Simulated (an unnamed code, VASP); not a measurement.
**TlCl in two plane-wave programs**

Aim: how closely do two programs agree when they are given the same cell, functional and k mesh? The cell is taken from a series of VASP runs on this material, whose earlier steps may have relaxed, scaled or displaced it; both programs get it as it stands.

Main program and level: unnamed code; plane waves, with VASP 6.6.1 beside it; relaxation of cell and atoms at LDA.

### 1. Set-up

Symmetry: Pm-3m, No. 221, cubic system. The conventional cell has a = 3.694 Å, b = 3.694 Å, c = 3.694 Å, α = 90.00°, β = 90.00°, γ = 90.00°. Nearest to Tl lie 8 Cl at 3.20 Å. Nearest to Cl lie 8 Tl at 3.20 Å. Farther neighbours and most contacts between anions are not listed.

### 2. The unnamed code: relaxation of cell and atoms, LDA

The unnamed code runs on its default PAW (the set named soft_2) files.

The relaxed volume is the usual yardstick between codes: its relative difference is about their pressure difference at one cell divided by the bulk modulus.

input.yaml reads:

```yaml
crystal:
  lattice:
    - [3.6942464565, 0.0, 0.0]
    - [0.0, 3.6942464565, 0.0]
    - [0.0, 0.0, 3.6942464565]
  atoms:
    - { symbol: Tl, position: [0.0, 0.0, 0.0] }
    - { symbol: Cl, position: [0.5, 0.5, 0.5] }
hamiltonian:
  xc: lda
  pseudopotentials: { kind: paw }
kpoints:
  mp_grid: { grid: [6, 6, 6] }
scf:
  occupations: { method: gaussian, width: 0.03 }
relax:
  f_tol: 0.01
  max_steps: 60
  cell: { stress_tol: 0.05 }
output:
  forces: true
  stress: true
```

On the command line:

```bash
$ dft run input.yaml --threads 4 --pin off --max-ram 9216MiB --backend cpu --events-out ev --progress --plain --runs-dir out
```

Numbers of over 12 decimals in the logs are rounded to 6 here.

Log:

```text
Engine: dft, x86_64-unknown-linux-gnu
Pseudopotentials: kind: paw
Pseudopotential: Tl, paw, valence charge 13, recommended cutoff 420 eV (normal), Tl.paw
Pseudopotential: Cl, paw, valence charge 7, recommended cutoff 420 eV (normal), Cl.paw
Functional definition: SPW92
  exchange = slater_x
  correlation = pw_c
Crystal: 2 atoms, lattice volume = 50.417 Å³
Basis set: ecut = 420 eV, 1021 PW (Γ)
Bands: 14, of which v1, the nominal top of the filled ones, is band 10 counted from 1 (9 counted from 0)
Symmetry: 48 space group operations
Space group: Pm-3m (ITA 221), of the structure as read, at distance tolerance 3.7e-5 Å
k-points: 20 of 216
Non-local potential: Tl, projectors of the file, l = 0: 2, l = 1: 2, l = 2: 2, l = 3: 1
Non-local potential: Cl, projectors of the file, l = 0: 2, l = 1: 2, l = 2: 2
PAW form: soft (Blöchl's): semilocal exchange-correlation on the pseudo side does not see the compensation charge
PAW frozen core: Tl, regenerated for the run's functional, and the local potential with it (the file was generated under x = pbe(κ = 0.804, μ = 0.219515), c = pbe(β = 0.066725))
PAW frozen core: Cl, regenerated for the run's functional, and the local potential with it (the file was generated under x = pbe(κ = 0.804, μ = 0.219515), c = pbe(β = 0.066725))
PAW one-centre angular grid: Tl, 590 points (default); XC on 64 Gauss nodes
PAW one-centre angular grid: Cl, 110 points (default); XC on 64 Gauss nodes
Initial density: superposition of atomic densities (neutral atoms: chi_scale 0, normalization atom), corrected by the library's trained network
Initial wavefunctions: pseudopotential atomic-orbital guess
Functional: x = slater, c = lda
SCF iter   1: F=—  HF=-12192.466192 eV  |F-HF|=—  |Δ(HF+E_count)|=         —  Δρ=6.91e-3  dr2=3.17e-2  ethr=1.77e-3  ⟨swp⟩=6.3  Hψ=1568  notcnv=0
preconditioner: auto → none  [insulator: Δε(μ)=1.457 eV  Ē_g=13.517 eV  σ=0.030 eV  W_gap=1.00  n_scr=6 (ndim 8)  ℏωp=23.4 eV  f_vac=0.000  D(μ)=0.00/eV (n_scr^D=0)  ε∞_Penn≈4.0]
SCF iter   2: F=—  HF=-12192.454309 eV  |F-HF|=—  |Δ(HF+E_count)|=   1.19e-2  Δρ=2.71e-3  dr2=2.34e-3  ethr=1.59e-4  ⟨swp⟩=2.8  Hψ=690  notcnv=0
SCF iter   3: F=—  HF=-12192.453581 eV  |F-HF|=—  |Δ(HF+E_count)|=   7.28e-4  Δρ=1.08e-3  dr2=3.71e-4  ethr=1.17e-5  ⟨swp⟩=2.0  Hψ=479  notcnv=0
SCF iter   4: F=—  HF=-12192.453490 eV  |F-HF|=—  |Δ(HF+E_count)|=   9.08e-5  Δρ=4.81e-4  dr2=7.39e-5  ethr=1.86e-6  ⟨swp⟩=2.0  Hψ=452  notcnv=0
SCF iter   5: F=—  HF=-12192.453468 eV  |F-HF|=—  |Δ(HF+E_count)|=   2.26e-5  Δρ=1.03e-4  dr2=3.05e-6  ethr=3.69e-7  ⟨swp⟩=2.5  Hψ=418  notcnv=0
SCF iter   6: F=-12192.453467 eV  HF=-12192.453467 eV  |F-HF|=2.02e-8  |Δ(HF+E_count)|=   1.02e-6  Δρ=1.21e-5  dr2=4.56e-8  ethr=5.00e-10  ⟨swp⟩=3.0  Hψ=1116  notcnv=0
SCF 1 converged in 6 iterations: F = -12192.453467 eV  dr2 = 4.56e-8
  greatest PAW one-centre occupation: 0.966 electrons in one spin orbital (limit 2), on the Tl atom at site 0 (counted from 0), in its partial waves of l = 2
relax step   1: F+E_penalty+E_count = -12192.45346653 eV  Δ(F+E_penalty+E_count) = +0.000e0 eV  max|allowed force component| = 8.217e-31 eV/Å  Δτ_max = 0.0000 Å  P = +0.007 GPa  Ω = 50.417 Å³  (6 SCF iters, dr2 threshold 1.00e-7 eV, accepted)
Initial density: handed on by an earlier stage of this run
Initial wavefunctions: pseudopotential atomic-orbital guess (no wavefunctions were taken with the density)
iter 1 solved again at ethr=2.68e-7 eV; its pass at ethr=3.10e-3 eV (dr2=5.37e-5 eV) is discarded
SCF iter   1: F=—  HF=-12192.453461 eV  |F-HF|=—  |Δ(HF+E_count)|=         —  Δρ=1.21e-5  dr2=4.58e-8  ethr=2.68e-7  ⟨swp⟩=3.8  Hψ=2415  notcnv=0
eigensolver tolerance schedule: the retry pair's looser diagonalisation over-reported the residual by 1169.17 of it (diagonalisation noise at 0.11 of the residual, at the tolerance the schedule requests for it); recorded, not acted on — ethr = c·dr2/N_el stays at c = 1.0e-1
preconditioner: auto → none  [insulator: Δε(μ)=1.568 eV  Ē_g=13.578 eV  σ=0.030 eV  W_gap=1.00  n_scr=6 (ndim 8)  ℏωp=23.4 eV  f_vac=0.000  D(μ)=0.00/eV (n_scr^D=0)  ε∞_Penn≈4.0]
SCF iter   2: F=—  HF=-12192.453467 eV  |F-HF|=—  |Δ(HF+E_count)|=   5.06e-6  Δρ=5.74e-6  dr2=6.54e-9  ethr=2.29e-10  ⟨swp⟩=2.1  Hψ=432  notcnv=0
SCF iter   3: F=—  HF=-12192.453467 eV  |F-HF|=—  |Δ(HF+E_count)|=  7.26e-10  Δρ=1.33e-6  dr2=5.33e-10  ethr=3.27e-11  ⟨swp⟩=1.0  Hψ=280  notcnv=0
SCF iter   4: F=—  HF=-12192.453467 eV  |F-HF|=—  |Δ(HF+E_count)|=  9.09e-12  Δρ=2.00e-7  dr2=2.69e-11  ethr=2.67e-12  ⟨swp⟩=2.6  Hψ=441  notcnv=0
SCF iter   5: F=-12192.453467 eV  HF=-12192.453467 eV  |F-HF|=0.00e0  |Δ(HF+E_count)|=  1.27e-11  Δρ=7.69e-8  dr2=1.41e-12  ethr=1.00e-12  ⟨swp⟩=5.0  Hψ=1130  notcnv=0
SCF 2 converged in 5 iterations: F = -12192.453467 eV  dr2 = 1.41e-12
relax step   2: F+E_penalty+E_count = -12192.45346654 eV  Δ(F+E_penalty+E_count) = -8.253e-9 eV  max|allowed force component| = 3.928e-30 eV/Å  Δτ_max = 0.0000 Å  P = +0.007 GPa  Ω = 50.417 Å³  stress off target by 7.24e-3 GPa  SCF on the basis re-selected at this cell (its energy is not comparable with the rows above)  (5 SCF iters)
basis re-selected at this cell: Δ(F+E_penalty+E_count) = -8.253e-9 eV, ΔP = +0.000 GPa vs the last step (what re-selecting the basis moved, of the pressure what is left beyond the Pulay correction that the steps carried, after the strain that the cell walked since its last selection, with what the two solves' SCF thresholds leave and, on support functions, any second-order correction that the steps lacked; it is no m [...]
SCF converged after 5 iterations
Free energy (F): -12192.453467 eV
Harris-Foulkes:  -12192.453467 eV  (|F-HF|=0.00e0)
Internal energy: -12192.453467 eV  (E = F + TS)
E sigma→0 (E₀):  -12192.453467 eV
Fermi energy:    7.310332 eV
--- Per-component energies (eV) ---
  E_band       = -19.629942
  E_kinetic    = 492.874251
  E_local      = -1112.345019  (includes V_loc(G=0)·N_el)
  E_nonlocal   = 352.343900
  E_hartree    = 390.979130
  E_xc         = -335.446567
  E_vxc        = -265.051374  (∫ρ·V_xc dr)
  E_paw        = -10490.985022  (= ΣΔE_a)
  E_vpaw       = -269.410093  (= ΣTr[D̂ρ^β])
  E_aug_tail   = 0.000130  (compensation charges beyond the density's cutoff)
  E_ewald      = -1489.923201
  E_core_change = 0.048931  (= ΣΔE_core)
  E_smearing   = -0.000000  (= −TS)
  E_closure    = -0.000000  (closes the sum)
  Σ components = -12192.453467   (vs F -12192.453467, Δ=0.00e0)
--- Forces (eV/Å), atoms counted from 1 ---
  atom   1  Tl    -0.00000000     0.00000000     0.00000000
  atom   2  Cl     0.00000000    -0.00000000    -0.00000000
  max |Σ_I F_I| component: 7.66e-30 eV/Å
--- Stress (GPa, compression-positive) ---
        0.007238       0.000000       0.000000
        0.000000       0.007238       0.000000
        0.000000       0.000000       0.007238
  P = ⅓ Tr σ = 0.0072 GPa (0.072 kbar)
--- Relaxed structure (1 steps of the walk, 1 accepted, 1 SCFs on fresh bases) ---
  F+E_penalty+E_count = -12192.45346654 eV   max|allowed force component| = 3.928e-30 eV/Å   (the final SCF, on the basis selected at the relaxed cell)
  cell:  # Å, volume = 50.4171 Å³
    - [3.6942464565, 0.0, 0.0]
    - [0.0, 3.6942464565, 0.0]
    - [0.0, 0.0, 3.6942464565]
  atoms:
    - { symbol: Tl, position: [0.0, 0.0, 0.0] }
    - { symbol: Cl, position: [0.5, 0.5, 0.5] }
```

Run time: 0.66 s. Hardware: 4 threads of Intel Xeon at 2.60GHz (Ice Lake), shared host; peak memory 0.38 GiB; 1.7 s of CPU time.

### 3. VASP: relaxation of cell and atoms, LDA

The same cell, functional (in two slightly different forms), mesh and smearing now go to VASP, with its own data sets and cutoff.

Lines of VASP's logs that name or quote its potential files are left out.

INCAR reads:

```
SYSTEM = TlCl
PREC = Accurate
ENCUT = 450
EDIFF = 1E-06
NELM = 100
ISMEAR = 0
SIGMA = 0.03
LREAL = .FALSE.
ALGO = Normal
GGA = CA
NBANDS = 16
LORBIT = 11
LWAVE = .FALSE.
LCHARG = .FALSE.
KPAR = 4
IBRION = 2
NSW = 50
ISIF = 3
EDIFFG = -0.006
```

POSCAR reads:

```
TlCl
1.0
    3.6942464565      0.0000000000      0.0000000000
    0.0000000000      3.6942464565      0.0000000000
    0.0000000000      0.0000000000      3.6942464565
Tl Cl
1 1
Direct
    0.0000000000      0.0000000000      0.0000000000
    0.5000000000      0.5000000000      0.5000000000
```

KPOINTS reads:

```
Automatic mesh
0
Gamma
6 6 6
0 0 0
```

Potentials, in the order of the species: Tl_d and Cl (LDA family, release 64).

On the command line:

```bash
$ mpirun -np 4 vasp_std
```

Log:

```text
[banner, memory and clock lines left out]
running    4 mpi-ranks, on    1 nodes
 distrk:  each k-point on    1 cores,    4 groups
 distr:  one band on    1 cores,    1 groups

 POSCAR found type information on POSCAR TlCl
 POSCAR found :  2 types and       2 ions
 LDA part: xc-table for (Slater(with rela. corr.)+CA(PZ))
 , standard interpolation
 POSCAR, INCAR and KPOINTS ok, starting setup
 FFT: planning ... GRIDC
 FFT: planning ... GRID_SOFT
 FFT: planning ... GRID
 WAVECAR not read
 entering main loop
       N       E                     dE             d eps       ncg     rms          rms(c)
DAV:   1     0.882124796361E+02    0.88212E+02   -0.96663E+03   664   0.101E+03
DAV:   2    -0.441056111482E+01   -0.92623E+02   -0.89819E+02   816   0.224E+02
DAV:   3    -0.728079278958E+01   -0.28702E+01   -0.28668E+01   776   0.367E+01
DAV:   4    -0.729914477089E+01   -0.18352E-01   -0.18351E-01   824   0.339E+00
DAV:   5    -0.729939667499E+01   -0.25190E-03   -0.25190E-03   776   0.369E-01    0.400E+00
DAV:   6    -0.703069487072E+01    0.26870E+00   -0.51338E-01   720   0.424E+00    0.257E+00
DAV:   7    -0.701022388250E+01    0.20471E-01   -0.74471E-02   760   0.148E+00    0.142E+00
DAV:   8    -0.700623356428E+01    0.39903E-02   -0.13088E-02   760   0.786E-01    0.252E-01
DAV:   9    -0.700595529829E+01    0.27827E-03   -0.87142E-04   768   0.182E-01    0.969E-02
DAV:  10    -0.700597656799E+01   -0.21270E-04   -0.22678E-04   752   0.883E-02    0.487E-02
DAV:  11    -0.700596799079E+01    0.85772E-05   -0.33572E-05   784   0.377E-02    0.186E-02
DAV:  12    -0.700596811134E+01   -0.12055E-06   -0.19971E-06   728   0.893E-03
   1 F= -.70059681E+01 E0= -.70059681E+01  d E =-.700597E+01
 curvature:   0.00 expect dE= 0.000E+00 dE for cont linesearch  0.000E+00
 trial: gam= 0.00000 g(F)=  0.000E+00 g(S)=  0.114E-04 ort = 0.000E+00 (trialstep = 0.100E+01)
 search vector abs. value=  0.114E-04
 bond charge predicted
       N       E                     dE             d eps       ncg     rms          rms(c)
DAV:   1    -0.700613182551E+01   -0.16383E-03   -0.27212E-03   688   0.428E-01    0.739E-02
DAV:   2    -0.700599192303E+01    0.13990E-03   -0.27036E-04   728   0.123E-01    0.231E-02
DAV:   3    -0.700597383871E+01    0.18084E-04   -0.62047E-05   744   0.638E-02    0.179E-02
DAV:   4    -0.700597329311E+01    0.54560E-06   -0.19376E-06   648   0.105E-02
   2 F= -.70059733E+01 E0= -.70059733E+01  d E =-.518176E-05
 trial-energy change:   -0.000005  1 .order   -0.000009   -0.000011   -0.000007
 step:   2.3626(harm=  2.3626)  dis= 0.00000  next Energy=    -7.005982 (dE=-0.135E-04)
 reached required accuracy - stopping structural energy minimisation
```

From OUTCAR (step 3):

```text
ion  position               nearest neighbor table
   1  0.000  0.000  0.000-   2 3.20   2 3.20   2 3.20   2 3.20   2 3.20   2 3.20   2 3.20   2 3.20

  LATTYP: Found a simple cubic cell.
 ALAT       =     3.6942464565

 Subroutine GETGRP returns: Found 48 space group operations
 (whereof 48 operations were pure point group operations)

The static configuration has the point symmetry O_h .

 Found     20 irreducible k-points:

   k-points           NKPTS =     20   k-points in BZ     NKDIM =     20   number of bands    NBANDS=     16

   dimension x,y,z NGX =    28 NGY =   28 NGZ =   28
   dimension x,y,z NGXF=    56 NGYF=   56 NGZF=   56

   ENCUT  =  450.0 eV  33.07 Ry    5.75 a.u.   6.39  6.39  6.39*2*pi/ulx,y,z

   NELECT =      20.0000    total number of electrons

 k-points in reciprocal lattice and weights: Automatic mesh
   0.00000000  0.00000000  0.00000000       0.005
   0.16666667  0.00000000  0.00000000       0.028
   0.33333333  0.00000000  0.00000000       0.028
   0.50000000  0.00000000  0.00000000       0.014
   0.16666667  0.16666667  0.00000000       0.056
   0.33333333  0.16666667  0.00000000       0.111
   0.50000000  0.16666667  0.00000000       0.056
   0.33333333  0.33333333  0.00000000       0.056
   0.50000000  0.33333333  0.00000000       0.056
[...]
0.50000000  0.50000000  0.33333333       0.028
   0.50000000  0.50000000  0.50000000       0.005

 average (electrostatic) potential at core
       1 -84.4015       2 -94.6138

 E-fermi :   4.0447

 k-point     1 :       0.0000    0.0000    0.0000
  band No.  band energies     occupation
    ...
      6      -6.0701      2.00000
      7      -1.1507      2.00000
      8       1.7312      2.00000
      9       1.7312      2.00000
     10       1.7312      2.00000
     11      11.1324      0.00000
     12      11.1324      0.00000
     13      11.8804      0.00000
     14      11.8804      0.00000
     15      11.8804      0.00000
    ...

 k-point     2 :       0.1667    0.0000    0.0000
  band No.  band energies     occupation
    ...
      6      -6.0672      2.00000
      7      -1.5430      2.00000
      8       1.8661      2.00000
      9       1.8661      2.00000
     10       2.0709      2.00000
     11       9.3901      0.00000
     12      11.2795      0.00000
     13      11.4326      0.00000
     14      11.4326      0.00000
     15      13.0740      0.00000
    ...

 k-point     3 :       0.3333    0.0000    0.0000
  band No.  band energies     occupation
    ...
      6      -6.0613      2.00000
      7      -2.2030      2.00000
      8       2.1546      2.00000
      9       2.1546      2.00000
     10       2.9326      2.00000
     11       6.9150      0.00000
     12      10.5764      0.00000
     13      10.5764      0.00000
     14      11.6555      0.00000
     15      15.5480      0.00000
    ...

  Total        0.0072417      0.0072417      0.0072417      0.0000000      0.0000000     -0.0000000
  in kB        0.2299227      0.2299227      0.2299227      0.0000000      0.0000000     -0.0000000
  external PRESSURE =       0.2299227 kB  Pullay stress =       0.0000000 kB

  energy-cutoff  :      450.00
  volume of cell :       50.46
      direct lattice vectors                 reciprocal lattice vectors
     3.695365348  0.000000000 -0.000000000     0.270609238  0.000000000  0.000000000
    -0.000000000  3.695365348  0.000000000    -0.000000000  0.270609238 -0.000000000
    -0.000000000  0.000000000  3.695365348     0.000000000  0.000000000  0.270609238

 POSITION                                       TOTAL-FORCE (eV/Angst)
 -----------------------------------------------------------------------------------
      0.00000      0.00000      0.00000         0.000000      0.000000      0.000000
      1.84768      1.84768      1.84768        -0.000000      0.000000      0.000000
 -----------------------------------------------------------------------------------
    total drift:                               -0.000000      0.000000      0.000000

  FREE ENERGIE OF THE ION-ELECTRON SYSTEM (eV)
  ---------------------------------------------------
  free  energy   TOTEN  =        -7.0059732931 eV

  energy  without entropy=       -7.0059732931  energy(sigma->0) =       -7.00597329

 reached required accuracy - stopping structural energy minimisation

 total charge
# of ion       s       p       d       tot
------------------------------------------
    1        1.307   0.157   9.662  11.125
    2        1.603   3.470   0.000   5.073
--------------------------------------------------
tot          2.910   3.627   9.662  16.198

[... 3 further parts left out ...]
```

### 4. Differences

Known differences besides the potentials themselves: the two LDA forms differ slightly; both relaxations stop at a tolerance, which leaves soft axes loose, and VASP keeps its plane-wave basis; the cutoff is 420 eV in the unnamed code and 450 eV in VASP; VASP's log shows a relativistic correction to its local exchange, the unnamed code's none; the unnamed code adds a Pulay correction to the stress that steers its cell, VASP none. Total energies have different zeros and are not compared.

The two programs side by side:

```tsv
quantity	unnamed code	VASP	difference
volume (Å³)	50.42	50.46	-0.09 %
edge a after relaxation, in the typed setting (Å)	3.694	3.695	-0.03 %
```

The walks stopped with 0.01 GPa left in the unnamed code and 0.02 GPa in VASP; each walk ends within a tolerance, so the volume difference is uncertain by about these residues over the bulk modulus, most in soft cells.

### 5. Outcome

| Item | Value |
| --- | --- |
| difference in volume (relaxation of cell and atoms, LDA) | -0.091 % |

What this shows: The difference in volume is -0.091 % (relaxation of cell and atoms, LDA), within the 1.2 % picked in this series as the mark of a large difference, as far as the stopping tolerances let one tell. 1 further run of this series is not shown here. How closely two codes agree says nothing of how well the functional describes the real material.

[Lines on the potential files, build, host, timing and source positions are cut from VASP's logs without a mark.]

[Logs are printed without paths, hosts, clocks, repeated set-up lines and the standing remarks that a program may print on its own settings, such as how far it seeks lower states.]

[Hosts, paths, dates, database ids (printed as entryN), source tags and the programs' standing remarks are cut or masked in the printed files.]
